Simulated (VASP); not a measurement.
# ZnPt3 (P4/mmm) in VASP: notebook

Runs on ZnPt3. Level: PBEsol. Tasks: single point.

Everything below comes from runs of VASP 6.6.1. Logs are shortened: lines on timing, memory, paths and dates and some standing lists are left out, and cuts for length are marked.

## Step 1: The cell of the first run

It takes space group P4/mmm (No. 123, tetragonal). Conventional cell: a = 3.873 Å, b = 3.873 Å, c = 4.085 Å, α = 90.00°, β = 90.00°, γ = 90.00°. Zn (site symmetry 4/mmm) has 12 Pt at 2.74 to 2.81 Å within 3.6 Å. Pt (site symmetry mmm) has 8 Pt at 2.74 to 2.81 Å and 4 Zn at 2.81 Å within 3.6 Å. Pt (site symmetry 4/mmm) has 4 Zn at 2.74 Å and 8 Pt at 2.81 Å within 3.6 Å.

## Step 2: Single point, PBEsol (volume 15.318 Å^3 an atom, c/a of the conventional cell 1.0549)

INCAR

```
SYSTEM = ZnPt3
  PREC = Accurate
  ENCUT = 520
  EDIFF = 1E-7
  ISMEAR = 0
  SIGMA = 0.15
  LREAL = .False.
  LASPH = .True.
  NELM = 80
  ALGO = Fast
  ISIF = 2
  LWAVE = .False.
  LCHARG = .False.
  GGA = PS
  NBANDS = 29
```

KPOINTS

```
Automatic mesh
0
Gamma
  12 12 12
  0 0 0
```

POSCAR

```
ZnPt3
1.0
    3.8727273392      0.0000000000      0.0000000000
    0.0000000000      3.8727273392      0.0000000000
    0.0000000000      0.0000000000      4.0853400701
Zn Pt
1 3
Direct
    0.0000000000      0.0000000000      0.0000000000
    0.0000000000      0.5000000000      0.5000000000
    0.5000000000      0.0000000000      0.5000000000
    0.5000000000      0.5000000000      0.0000000000
```

Potentials or basis: VASP PAW PBE potentials, release 64 (Zn, Pt).

Launch:

```sh
$ cat potpaw_PBE.64/Zn/POTCAR potpaw_PBE.64/Pt/POTCAR > POTCAR
$ mpirun -np 1 vasp_std > vasp.out
```

OUTCAR:

```text
SYSTEM = ZnPt3
   PREC = Accurate
   ENCUT = 520
   EDIFF = 1E-7
   ISMEAR = 0
   LREAL = .False.
   LASPH = .True.
   NELM = 80
   ISIF = 2
   GGA = PS

 ion  position               nearest neighbor table
   1  0.000  0.000  0.000-   4 2.74   4 2.74   4 2.74   4 2.74   3 2.81   2 2.81   3 2.81   2 2.81
                             3 2.81   2 2.81   3 2.81   2 2.81
   2  0.000  0.500  0.500-   3 2.74   3 2.74   3 2.74   3 2.74   4 2.81   1 2.81   1 2.81   1 2.81
                             4 2.81   4 2.81   4 2.81   1 2.81
   3  0.500  0.000  0.500-   2 2.74   2 2.74   2 2.74   2 2.74   4 2.81   1 2.81   4 2.81   4 2.81
                             1 2.81   4 2.81   1 2.81   1 2.81
   4  0.500  0.500  0.000-   1 2.74   1 2.74   1 2.74   1 2.74   3 2.81   2 2.81   3 2.81   3 2.81
                             3 2.81   2 2.81   2 2.81   2 2.81

  LATTYP: Found a simple tetragonal cell.
 ALAT       =     3.8727273392
 C/A-ratio  =     1.0549000000

  Lattice vectors:

 A1 = (   3.8727273392,   0.0000000000,   0.0000000000)
 A2 = (   0.0000000000,   3.8727273392,   0.0000000000)
 A3 = (   0.0000000000,   0.0000000000,   4.0853400701)

Analysis of symmetry for initial positions (statically):
=====================================================================
 Subroutine PRICEL returns:
 Original cell was already a primitive cell.

 Routine SETGRP: Setting up the symmetry group for a
 simple tetragonal supercell.

 Subroutine GETGRP returns: Found 16 space group operations
 (whereof 16 operations were pure point group operations)
 out of a pool of 16 trial point group operations.

The static configuration has the point symmetry D_4h.

Analysis of symmetry for dynamics (positions and initial velocities):
=====================================================================
 Subroutine PRICEL returns:
 Original cell was already a primitive cell.

 Routine SETGRP: Setting up the symmetry group for a
 simple tetragonal supercell.

 Subroutine GETGRP returns: Found 16 space group operations
 (whereof 16 operations were pure point group operations)
 out of a pool of 16 trial point group operations.

The dynamic configuration has the point symmetry D_4h.

 Subroutine INISYM returns: Found 16 space group operations
 (whereof 16 operations are pure point group operations),
 and found     1 'primitive' translations

----------------------------------------------------------------------------------------

                                     Primitive cell

  volume of cell :      61.2720

  direct lattice vectors                    reciprocal lattice vectors
     3.872727339  0.000000000  0.000000000     0.258215958  0.000000000  0.000000000
     0.000000000  3.872727339  0.000000000     0.000000000  0.258215958  0.000000000
[... 97 lines left out ...]
   POTIM  = 0.5000    time-step for ionic-motion
   TEBEG  =    0.0;   TEEND  =   0.0 temperature during run
   PSTRESS=    0.0 pullay stress
   NELECT =      42.0000    total number of electrons
   NUPDOWN=      -1.0000    fix difference up-down
   EMIN   =  10.00;   EMAX   =-10.00  energy-range for DOS
   EFERMI =   0.00;   METHOD = LEGACY
   ISMEAR =     0;   SIGMA  =   0.15  broadening in eV -4-tet -1-fermi 0-gaus
   EFERMI_NEDOS =   21; number of points for ismear=-14 and -15
   IALGO  =     68    algorithm
   IMIX   =      4    mixing-type and parameters
     AMIX     =   0.40;   BMIX     =  1.00
     AMIX_MAG =   1.60;   BMIX_MAG =  1.00
  volume/ion in A,a.u.               =      15.32       103.37
  Fermi-wavevector in a.u.,A,eV,Ry     =   1.443457  2.727739 28.348673  2.083569
  Thomas-Fermi vector in A             =   2.561863
   LORBIT       =      0    0 simple, 1 ext, 2 COOP (PROOUT), +10 PAW based schemes
   GGA     = PS    functional components
   LHFCALC =     F    Hartree Fock is set to
   AEXX    =    0.0000 exact exchange contribution
   IVDW    =     0    specifies the selected vdW correction
   LEPSILON=     F    determine dielectric tensor
   LRPA    =     F    only Hartree local field effects (RPA)
 non-spin polarized calculation
 RMM-DIIS sequential band-by-band and
 Gauss-broadening in eV      SIGMA  =   0.15
  energy-cutoff  :      520.00
  volume of cell :       61.27
 maximum number of plane-waves:      1668
 NGX is ok and might be reduce to    30
   NGX = 15   NGY = 15   NGZ = 15

 number of electron      41.9999971 magnetization

 Free energy of the ion-electron system (eV)
  ---------------------------------------------------
  ext. energy  EPLUGINS =         0.00000000
  ---------------------------------------------------
  free energy    TOTEN  =       -23.62955234 eV

  energy without entropy =      -23.58707307  energy(sigma->0) =      -23.60831270

 E-fermi :   8.4451     XC(G=0): -13.0800

 val. band max:        8.4422876573   @ k =   0.5000   0.0833   0.1667
 cond. band min:       8.4452011056   @ k =   0.2500   0.0000   0.3333
 fundamental gap:      0.0029134483
 Fermi energy:         8.4451191521

 k-point     1 :       0.0000    0.0000    0.0000
  band No.  band energies     occupation
      1      -1.3663      2.00000
      2       1.2514      2.00000
      3       1.2605      2.00000
      4       1.4598      2.00000
      5       1.4930      2.00000
      6       1.4930      2.00000
[... 757 lines left out ...]
     28      18.0205      0.00000
     29      18.5306      0.00000

 [... further k-points ...]

------------------------ aborting loop because EDIFF is reached ----------------------------------------

  FORCE on cell =-STRESS in cart. coord.  units (eV):
  Direction    XX          YY          ZZ          XY          YZ          ZX
  --------------------------------------------------------------------------------------
  -------------------------------------------------------------------------------------
  Total       -3.4607939     -3.4607939     -5.4371170      0.0000000     -0.0000000      0.0000000
  in kB      -90.4949342    -90.4949342   -142.1730260      0.0000000     -0.0000000      0.0000000
  external PRESSURE =    -107.7209648 kB  Pullay stress =       0.0000000 kB

 VOLUME and BASIS-vectors are now :
 -----------------------------------------------------------------------------
  energy-cutoff  :      520.00
  volume of cell :       61.27
      direct lattice vectors                 reciprocal lattice vectors
     3.872727339  0.000000000  0.000000000     0.258215958  0.000000000  0.000000000
     0.000000000  3.872727339  0.000000000     0.000000000  0.258215958  0.000000000
     0.000000000  0.000000000  4.085340070     0.000000000  0.000000000  0.244777664

 POSITION                                       TOTAL-FORCE (eV/Angst)
 -----------------------------------------------------------------------------------
      0.00000      0.00000      0.00000         0.000000      0.000000      0.000000
      0.00000      1.93636      2.04267         0.000000      0.000000      0.000000
      1.93636      0.00000      2.04267         0.000000      0.000000      0.000000
      1.93636      1.93636      0.00000         0.000000      0.000000      0.000000
 -----------------------------------------------------------------------------------
    total drift:                                0.000000      0.000000     -0.000000

  FREE ENERGIE OF THE ION-ELECTRON SYSTEM (eV)
  ---------------------------------------------------
  free  energy   TOTEN  =       -23.6295523362 eV

  energy  without entropy=      -23.5870730731  energy(sigma->0) =      -23.60831270
```

OSZICAR:

```text
N       E                     dE             d eps       ncg     rms          rms(c)
DAV:   1     0.315623492421E+03    0.31562E+03   -0.20850E+04 11424   0.174E+03
DAV:   2    -0.172641199917E+01   -0.31735E+03   -0.29980E+03 11816   0.386E+02
DAV:   3    -0.246281370173E+02   -0.22902E+02   -0.22037E+02 12539   0.997E+01
DAV:   4    -0.250727101771E+02   -0.44457E+00   -0.44350E+00 12866   0.139E+01
DAV:   5    -0.250791209142E+02   -0.64107E-02   -0.64104E-02 12398   0.173E+00    0.183E+01
RMM:   6    -0.237552201000E+02    0.13239E+01   -0.28793E+00 11495   0.115E+01    0.948E+00
RMM:   7    -0.236562178325E+02    0.99002E-01   -0.30413E-01 12202   0.313E+00    0.415E+00
RMM:   8    -0.236482019474E+02    0.80159E-02   -0.97107E-02 12033   0.203E+00    0.155E+00
RMM:   9    -0.236296442322E+02    0.18558E-01   -0.25645E-02 12120   0.976E-01    0.174E-01
RMM:  10    -0.236295532522E+02    0.90980E-04   -0.20997E-03 13289   0.288E-01    0.957E-02
RMM:  11    -0.236295497086E+02    0.35436E-05   -0.40166E-04 13439   0.130E-01    0.308E-02
RMM:  12    -0.236295515120E+02   -0.18034E-05   -0.99151E-05 13128   0.641E-02    0.244E-02
RMM:  13    -0.236295520250E+02   -0.51292E-06   -0.29250E-05 13293   0.403E-02    0.817E-03
RMM:  14    -0.236295522608E+02   -0.23581E-06   -0.11116E-05 14248   0.231E-02    0.349E-03
RMM:  15    -0.236295522629E+02   -0.21323E-08   -0.27566E-06 13423   0.937E-03    0.123E-03
RMM:  16    -0.236295523746E+02   -0.11172E-06   -0.45731E-07  8767   0.359E-03    0.591E-04
RMM:  17    -0.236295523362E+02    0.38457E-07   -0.48049E-08  6435   0.144E-03
   1 F= -.23629552E+02 E0= -.23608313E+02  d E =-.424793E-01
```

stdout:

```text
POSCAR found type information on POSCAR ZnPt
 POSCAR found :  2 types and       4 ions
 scaLAPACK will be used
 -----------------------------------------------------------------------------
|                                                                             |
|                                                                             |
|     You enforced a specific xc type in the INCAR file but a different       |
|     I HOPE YOU KNOW WHAT YOU ARE DOING!                                     |
|                                                                             |
 -----------------------------------------------------------------------------

 LDA part: xc-table for (Slater+PW92), standard interpolation
 POSCAR, INCAR and KPOINTS ok, starting setup
 FFT: planning ... GRIDC
 FFT: planning ... GRID_SOFT
 FFT: planning ... GRID
 WAVECAR not read
 entering main loop
WARNING in EDDRMM: call to ZHEGV failed, returncode =   8  4     29
WARNING in EDDRMM: call to ZHEGV failed, returncode =   8  4     28
WARNING in EDDRMM: call to ZHEGV failed, returncode =   8  4     29
```

Wall time 4.8 min (1 thread of Oxide Virtual Turin-like, shared host); peak memory 0.37 GiB.

Results:

```yaml
Free_energy: -23.6296 eV
Pressure: -10.8 GPa
Band_gap_on_the_k_mesh: zero (band 21 reaches 9.16 eV, above the bottom of band 22 at 7.97 eV)
```

Stress tensor (GPa, compression positive):
```
 -9.05   0.00   0.00
  0.00  -9.05   0.00
  0.00   0.00 -14.22
```

Levels at points of the mesh, in eV from the Fermi level:
| k point | band 18 | band 19 | band 20 | band 21 | band 22 | band 23 | band 24 | band 25 |
| --- | --- | --- | --- | --- | --- | --- | --- | --- |
| (0.00, 0.00, 0.00) | 0.26 | 0.54 | 0.54 | 0.62 | 1.01 | 1.54 | 1.54 | 6.31 |
| (0.50, 0.00, 0.00) | -2.01 | -1.82 | -1.59 | -0.70 | 0.54 | 4.65 | 6.43 | 6.58 |
| (0.50, 0.50, 0.00) | -2.12 | -1.29 | -1.09 | -1.07 | 0.26 | 2.19 | 2.19 | 7.51 |
| (0.00, 0.00, 0.50) | -1.67 | -1.63 | -1.63 | -0.33 | 1.01 | 5.31 | 6.61 | 6.61 |
| (0.50, 0.00, 0.50) | -2.24 | -1.56 | -1.36 | -1.33 | 0.01 | 1.72 | 1.73 | 8.14 |
| (0.50, 0.50, 0.50) | -1.05 | -1.04 | -0.95 | -0.19 | 0.14 | 0.35 | 0.35 | 4.15 |

Caveat: the PAW data sets were made with another functional, which shifts forces and pressure a little; spin-orbit coupling is left out, which moves the levels of the heavy elements.

[end of part 1 of 2]
